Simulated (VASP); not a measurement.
# HfB2: molecular dynamics

Wanted: temperature and structure of HfB2 along a short trajectory. The start is a cell from a database of measured crystal structures.

Main program and level: VASP 6.6.1; PBEsol; plane waves and PAW (Hf, B).

Most raw output is cut from this account.

**1. The structure**

It takes space group P6/mmm (No. 191, hexagonal). Conventional cell: a = 3.140 Å, b = 3.140 Å, c = 3.480 Å, α = 90.00°, β = 90.00°, γ = 120.00°. Hf has 12 B at 2.51 Å nearest. Nearest to B lie 3 B at 1.81 Å and 6 Hf at 2.51 Å. Farther neighbours are not listed.

Structure file:

```xyz
3
Lattice="3.1400 0.0000 0.0000 -1.5700 2.7193 0.0000 0.0000 0.0000 3.4800" Properties=species:S:1:pos:R:3 pbc="T T T"
Hf    0.0000    0.0000    0.0000
B     1.5700    0.9064    1.7400
B     0.0000    1.8129    1.7400
```

**2. Relax the host**

Cell and atoms are relaxed first, so that later runs start from this functional's own cell.

Contents of INCAR:

```
SYSTEM = HfB2
PREC = Accurate
ENCUT = 420
EDIFF = 1E-06
NELM = 120
ISMEAR = 0
SIGMA = 0.1
LREAL = .FALSE.
ALGO = Normal
GGA = PS
NBANDS = 11
LASPH = .TRUE.
LORBIT = 11
LWAVE = .FALSE.
LCHARG = .FALSE.
KPAR = 4
IBRION = 2
NSW = 40
ISIF = 3
EDIFFG = -0.02
POTIM = 0.4
```

Contents of POSCAR:

```
HfB2
1.0
    3.1400000000      0.0000000000      0.0000000000
   -1.5700000000      2.7193197679      0.0000000000
    0.0000000000      0.0000000000      3.4800000000
Hf B
1 2
Direct
    0.0000000000      0.0000000000      0.0000000000
    0.6666666667      0.3333333333      0.5000000000
    0.3333333333      0.6666666667      0.5000000000
```

Contents of KPOINTS:

```
Automatic mesh
0
Gamma
7 7 6
0 0 0
```

The projector-augmented-wave data sets are Hf and B (PBE family, release 64).

The run is started by

```
> mpirun -np 4 vasp_std
```

Wall time 4.4 s (4 MPI ranks of Intel Xeon 6975P-C (Granite Rapids), shared host); peak memory 0.55 GiB; 15 s of CPU time.

The k-mesh is coarse for a metal. The PAW data sets were made with PBE, which is usual practice but a small mismatch for other functionals. The data set Hf keeps the semicore shell frozen, which is cheaper and a little less accurate. The run keeps the 24 symmetry operations of its start, so it cannot find a distortion of lower symmetry.

The steps of the relaxation:

```csv
step,energy less that of the first step (eV),largest force (eV/Å),pressure (GPa),volume (Å³)
1,0.0000,0.0000,-4.04,29.71
2,-0.0013,0.0000,3.90,28.86
3,-0.0059,0.0000,0.07,29.26
4,-0.0061,0.0000,0.02,29.26
```

```
conventional cell, symmetrised  before  after  change
                         a (Å)   3.140  3.128  -0.4 %
                         b (Å)   3.140  3.128  -0.4 %
                         c (Å)   3.480  3.454  -0.7 %
              volume (Å³/atom)    9.90   9.75  -1.5 %
```

Final coordinates:

```cif
data_structure
_symmetry_space_group_name_H-M 'P 1'
_symmetry_Int_Tables_number 1
_cell_length_a 3.1276
_cell_length_b 3.1276
_cell_length_c 3.4540
_cell_angle_alpha 90.000
_cell_angle_beta 90.000
_cell_angle_gamma 120.000
_cell_volume 29.26
loop_
_atom_site_label
_atom_site_type_symbol
_atom_site_fract_x
_atom_site_fract_y
_atom_site_fract_z
_atom_site_occupancy
Hf1 Hf 0.00000 0.00000 0.00000 1
B2 B 0.66667 0.33333 0.50000 1
B3 B 0.33333 0.66667 0.50000 1
```

This step gave:

- electronic cycles: 27
- electrons: 10
- free energy (TOTEN): -27.93 eV
- energy at zero smearing: -27.93 eV
- Fermi energy: 7.763 eV
- labelled metallic, from the levels on this mesh: yes

The run ended after 4 ionic steps, 0.006 eV below its first step, once forces and stress met EDIFFG = -0.02.

**3. Molecular dynamics**

System of this step: HfB2. It takes space group P6/mmm (No. 191, hexagonal). The conventional cell has a = 3.128 Å, b = 3.128 Å, c = 3.454 Å, α = 90.00°, β = 90.00°, γ = 120.00°. Nearest to Hf lie 12 B at 2.50 Å. Nearest to B lie 3 B at 1.81 Å and 6 Hf at 2.50 Å. Farther neighbours are not listed.

Few k-points, a looser threshold and, at fixed cell, a modest cutoff make many steps affordable, at some cost in the accuracy of forces and more in that of pressure. The electronic smearing is set to the highest ionic temperature of the stage, and to no less than 300 K.

Contents of INCAR:

```
SYSTEM = HfB2
PREC = Normal
ENCUT = 420
EDIFF = 1E-04
NELM = 120
ISMEAR = -1
SIGMA = 0.0431
LREAL = Auto
ALGO = VeryFast
GGA = PS
NBANDS = 88
LASPH = .TRUE.
LWAVE = .FALSE.
LCHARG = .FALSE.
KPAR = 4
IBRION = 0
NSW = 210
POTIM = 1
TEBEG = 500
TEEND = 500
ISYM = 0
ISIF = 3
NELMIN = 4
MAXMIX = 40
NBLOCK = 1
RANDOM_SEED = 590782 0 0
NWRITE = 1
MDALGO = 3
LANGEVIN_GAMMA = 10 10
LANGEVIN_GAMMA_L = 10
PMASS = 100
PSTRESS = 0
```

Contents of POSCAR:

```
HfB2
1.0
   -4.6914067368      2.7085849424      3.4540135910
    4.6914067368     -2.7085849424      3.4540135910
    4.6914067368      8.1257548272    -10.3620407730
Hf B
12 24
Direct
    0.0000000000      0.0000000000      0.0000000000
    0.5000000000      0.5000000000      0.0000000000
    0.5000000000      0.0000000000      0.1666666667
    0.0000000000      0.5000000000      0.1666666667
    0.0000000000      0.0000000000      0.3333333333
    0.5000000000      0.5000000000      0.3333333333
    0.5000000000      0.0000000000      0.5000000000
    0.0000000000      0.5000000000      0.5000000000
    0.0000000000      0.0000000000      0.6666666667
    0.5000000000      0.5000000000      0.6666666667
    0.5000000000      0.0000000000      0.8333333333
    0.0000000000      0.5000000000      0.8333333333
    0.4166666667      0.5833333334      0.1666666667
    0.9166666666      0.0833333334      0.1666666667
    0.9166666666      0.5833333334      0.3333333333
    0.4166666666      0.0833333333      0.3333333333
    0.4166666667      0.5833333334      0.5000000000
    0.9166666666      0.0833333334      0.5000000000
    0.9166666666      0.5833333333      0.6666666667
    0.4166666666      0.0833333334      0.6666666667
    0.4166666667      0.5833333334      0.8333333333
    0.9166666666      0.0833333334      0.8333333333
    0.9166666666      0.5833333333      0.0000000000
    0.4166666666      0.0833333333      0.0000000000
    0.5833333334      0.4166666666      0.1666666667
    0.0833333333      0.9166666666      0.1666666667
    0.0833333334      0.4166666666      0.3333333333
    0.5833333333      0.9166666666      0.3333333333
    0.5833333334      0.4166666667      0.5000000000
    0.0833333333      0.9166666666      0.5000000000
    0.0833333333      0.4166666666      0.6666666667
    0.5833333333      0.9166666666      0.6666666667
    0.5833333334      0.4166666666      0.8333333333
    0.0833333333      0.9166666666      0.8333333333
    0.0833333334      0.4166666666      0.0000000000
    0.5833333333      0.9166666666      0.0000000000
```

Contents of KPOINTS:

```
Automatic mesh
0
Gamma
2 2 2
0 0 0
```

The run is started by

```
> mpirun -np 4 vasp_std
```

It took 27 min on 4 MPI ranks; peak memory 2.3 GiB; 1.8 h of CPU time.

Under PSTRESS the energies of the steps are enthalpies, with the pressure-volume term.

Rows from the run:

```
time (fs)  T (K)  potential (meV/atom)
      1.0    506                   0.0
     15.0    282                  37.5
     29.0    362                  39.2
     43.0    274                  65.5
     57.0    399                  50.5
     71.0    375                  46.9
     85.0    438                  44.3
     99.0    432                  41.3
    112.0    361                  48.8
    126.0    355                  53.4
    140.0    406                  45.9
    154.0    429                  47.5
    168.0    450                  45.2
    182.0    310                  56.6
    196.0    397                  51.9
    210.0    453                  45.6
```

Positions (Å) and forces (eV/Å) at 210.0 fs:

```xyz
36
Lattice="-4.573 2.667 3.538 4.627 -2.750 3.507 4.759 8.243 -10.512" Properties=species:S:1:pos:R:3:forces:R:3 pbc="T T T"
Hf    0.148    0.170   -0.044   -1.181   -0.455    0.524
Hf    0.003    0.090    3.488    2.634   -0.489    0.179
Hf   -1.414    2.810    0.033    0.282    0.457   -0.386
Hf    3.263    0.131   -0.016   -0.201   -0.175    0.109
Hf    1.726    2.836   -3.562   -0.155    0.326    0.603
Hf    1.700    2.877    0.008    0.801   -0.624   -0.036
Hf    0.273    5.525   -3.565   -1.079    1.376    1.212
Hf    4.802    2.914   -3.531   -0.133   -0.586   -0.164
Hf    3.236    5.616   -6.981    0.574    0.618   -1.254
Hf    3.337    5.577   -3.585   -0.705    0.475    1.179
Hf    1.776    8.355   -6.997   -0.236   -0.324   -0.582
Hf    6.363    5.593   -7.016    0.026    1.078   -0.192
B     1.693    0.932    1.723   -0.105    1.216    0.302
B    -2.822    3.698    1.874   -0.932    0.878   -1.179
B     0.191    3.721    1.789    0.611   -0.275   -0.427
B     0.231    3.756   -1.711   -0.813    0.103   -0.725
B     3.307    3.810   -1.809   -0.428   -0.776    0.662
B    -1.292    6.474   -1.778   -0.781   -0.572    0.018
B     1.786    6.488   -1.835   -0.589   -0.523    0.931
B     1.772    6.589   -5.266   -0.221   -1.121   -0.057
B     4.855    6.529   -5.311    0.025    0.471    0.629
B     0.300    9.174   -5.207   -1.088    0.780   -0.574
B    -1.398    1.003    5.245    0.362    0.047    0.519
B    -1.453    0.943    1.780    0.391    1.147   -0.631
B     0.185    1.902    1.714   -0.536   -0.147    0.412
B     4.803   -0.763    1.734   -0.177   -0.539    0.213
B     3.295    1.989   -1.663   -0.825   -0.236   -1.284
B     3.227    1.854    1.732    1.084    0.722    0.213
B     1.758    4.680   -1.764    0.045    0.031   -0.073
B     6.338    1.968   -1.817    0.280   -0.073    0.495
B     4.741    4.771   -5.277    1.775   -1.168   -0.457
B     4.829    4.665   -1.762    0.486    0.259    0.244
B     3.338    7.486   -5.183   -0.149   -0.795   -0.911
B     7.863    4.675   -5.295    1.221    0.047    0.272
B     1.640   -0.792    1.638   -0.032   -0.324    1.347
B     1.694   -0.801    5.344   -0.159   -0.823   -1.099
```

Numbers from this step:

* electronic cycles: 856
* electrons: 120
* mean temperature over the second half: 388.2 K
* mean potential energy over the second half: -9.268 eV/atom
* mean volume: 9.868 Å³/atom
* mean pressure: -0.6429 GPa

Second half of the stage. Pair distribution g(r) against r; read off at these points:

| r (Å) | B-B | B-Hf | Hf-Hf |
| --- | --- | --- | --- |
| 0.04 | 0 | 0 | 0 |
| 0.21 | 0 | 0 | 0 |
| 0.39 | 0 | 0 | 0 |
| 0.56 | 0 | 0 | 0 |
| 0.64 | 0 | 0 | 0 |
| 0.81 | 0 | 0 | 0 |
| 0.99 | 0 | 0 | 0 |
| 1.16 | 0 | 0 | 0 |
| 1.33 | 0 | 0 | 0 |
| 1.50 | 0 | 0 | 0 |
| 1.67 | 0.539 | 0 | 0 |
| 1.84 | 5.81 | 0 | 0 |
| 1.93 | 0.959 | 0 | 0 |
| 2.10 | 0 | 0 | 0 |
| 2.27 | 0 | 0.032 | 0 |
| 2.44 | 0 | 8.27 | 0 |
| 2.61 | 0 | 4.19 | 0 |
| 2.79 | 0 | 0 | 0 |
| 2.96 | 0.12 | 0 | 0.239 |
| 3.04 | 2.10 | 0 | 3.14 |
| 3.13 | 4.21 | 0 | 9.88 |
| 3.21 | 1.87 | 0 | 3.58 |
| 3.39 | 0.442 | 0 | 1.18 |
| 3.56 | 1.88 | 0 | 1.5 |
| 3.73 | 0.513 | 0.002 | 0 |
| 3.90 | 2.13 | 1.32 | 0 |
| 4.07 | 0.495 | 3.55 | 0 |
| 4.16 | 0.093 | 0.454 | 0 |
| 4.33 | 0 | 0.002 | 0 |
| 4.50 | 0.166 | 0 | 0.31 |
| 4.67 | 3.73 | 0 | 6.80 |
| 4.76 | 3.91 | 0 | 4.20 |
| 4.84 | 1.75 | 0.015 | 1.02 |
| 5.01 | 1.47 | 3.73 | 0 |
| 5.19 | 0.195 | 2.25 | 0.01 |
| 5.36 | 0.944 | 0.17 | 1.48 |
| 5.44 | 1.26 | 1.08 | 3.23 |
| 5.61 | 0.038 | 1.53 | 0.021 |
| 5.79 | 0.497 | 0.023 | 0 |
| 5.96 | 1.81 | 0 | 0 |

Beyond half the shortest lattice vector, 3.2 Å, g(r) counts periodic images.

From every step, with the plain mean of all displacements taken off; figures from the saved frames alone differ a little. Mean square displacement against time:

| time (fs) | Hf (Å²) | B (Å²) |
| --- | --- | --- |
| 5 | 2.0e-4 | 0.00225 |
| 10 | 9.5e-4 | 0.00545 |
| 15 | 0.002 | 0.00640 |
| 20 | 0.0033 | 0.0048 |
| 25 | 0.0047 | 0.0032 |
| 30 | 0.006 | 0.0035 |
| 35 | 0.0069 | 0.0049 |
| 40 | 0.0073 | 0.0066 |
| 45 | 0.00715 | 0.00695 |
| 50 | 0.00665 | 0.00610 |
| 55 | 0.006 | 0.0058 |
| 60 | 0.0052 | 0.0071 |
| 65 | 0.0044 | 0.0082 |
| 70 | 0.0039 | 0.0076 |
| 75 | 0.0036 | 0.0059 |
| 80 | 0.0035 | 0.00545 |
| 85 | 0.0035 | 0.00575 |
| 90 | 0.0035 | 0.0058 |
| 95 | 0.0038 | 0.0058 |
| 100 | 0.0043 | 0.0062 |
| 105 | 0.005 | 0.0068 |
| 110 | 0.00555 | 0.00625 |
| 115 | 0.0057 | 0.00565 |
| 120 | 0.00565 | 0.0063 |
| 125 | 0.0054 | 0.0071 |
| 130 | 0.0052 | 0.0075 |
| 135 | 0.0051 | 0.0074 |
| 140 | 0.005 | 0.007 |
| 145 | 0.005 | 0.00725 |
| 150 | 0.005 | 0.00675 |
| 155 | 0.005 | 0.006 |
| 160 | 0.0052 | 0.0055 |
| 165 | 0.0054 | 0.0055 |
| 170 | 0.0056 | 0.0069 |
| 175 | 0.0058 | 0.0083 |
| 180 | 0.0059 | 0.0079 |
| 185 | 0.00575 | 0.0064 |
| 190 | 0.00545 | 0.00555 |
| 195 | 0.0052 | 0.0063 |
| 200 | 0.0049 | 0.0068 |
| 205 | 0.0049 | 0.006 |

**4. What came out**

```
stage 1 (npt, 500 to 500 K) : mean temperature over the second half 388 K, mean pressure -0.643 GPa, mean volume 9.87 Å³/atom
```

In words: Over the second half of the last stage the temperature averages 388 K, against a target of 500 K at its end. The stage lasts 209 fs, and over its second half the mean square displacements average 0.0053 Å² for Hf and 0.0066 Å² for B. In the last stage all atoms vibrate about fixed places. The run is short and the cell small, so averages carry sampling noise and a crystal can overheat past its melting point. The mean temperature lies 22 % under its target: the short run had not settled, so its averages are not those of equilibrium. Pair distances beyond half the cell's width count periodic images.

[Lines on the potential files, build, host, timing and source positions are cut from VASP's logs without a mark.]

[Logs are printed without paths, hosts, clocks, repeated set-up lines and the standing remarks that a program may print on its own settings, such as how far it seeks lower states.]

[Hosts, paths, dates, database ids (printed as entryN), source tags and the programs' standing remarks are cut or masked in the printed files.]

[Runs that stopped without an error message from VASP are left out.]
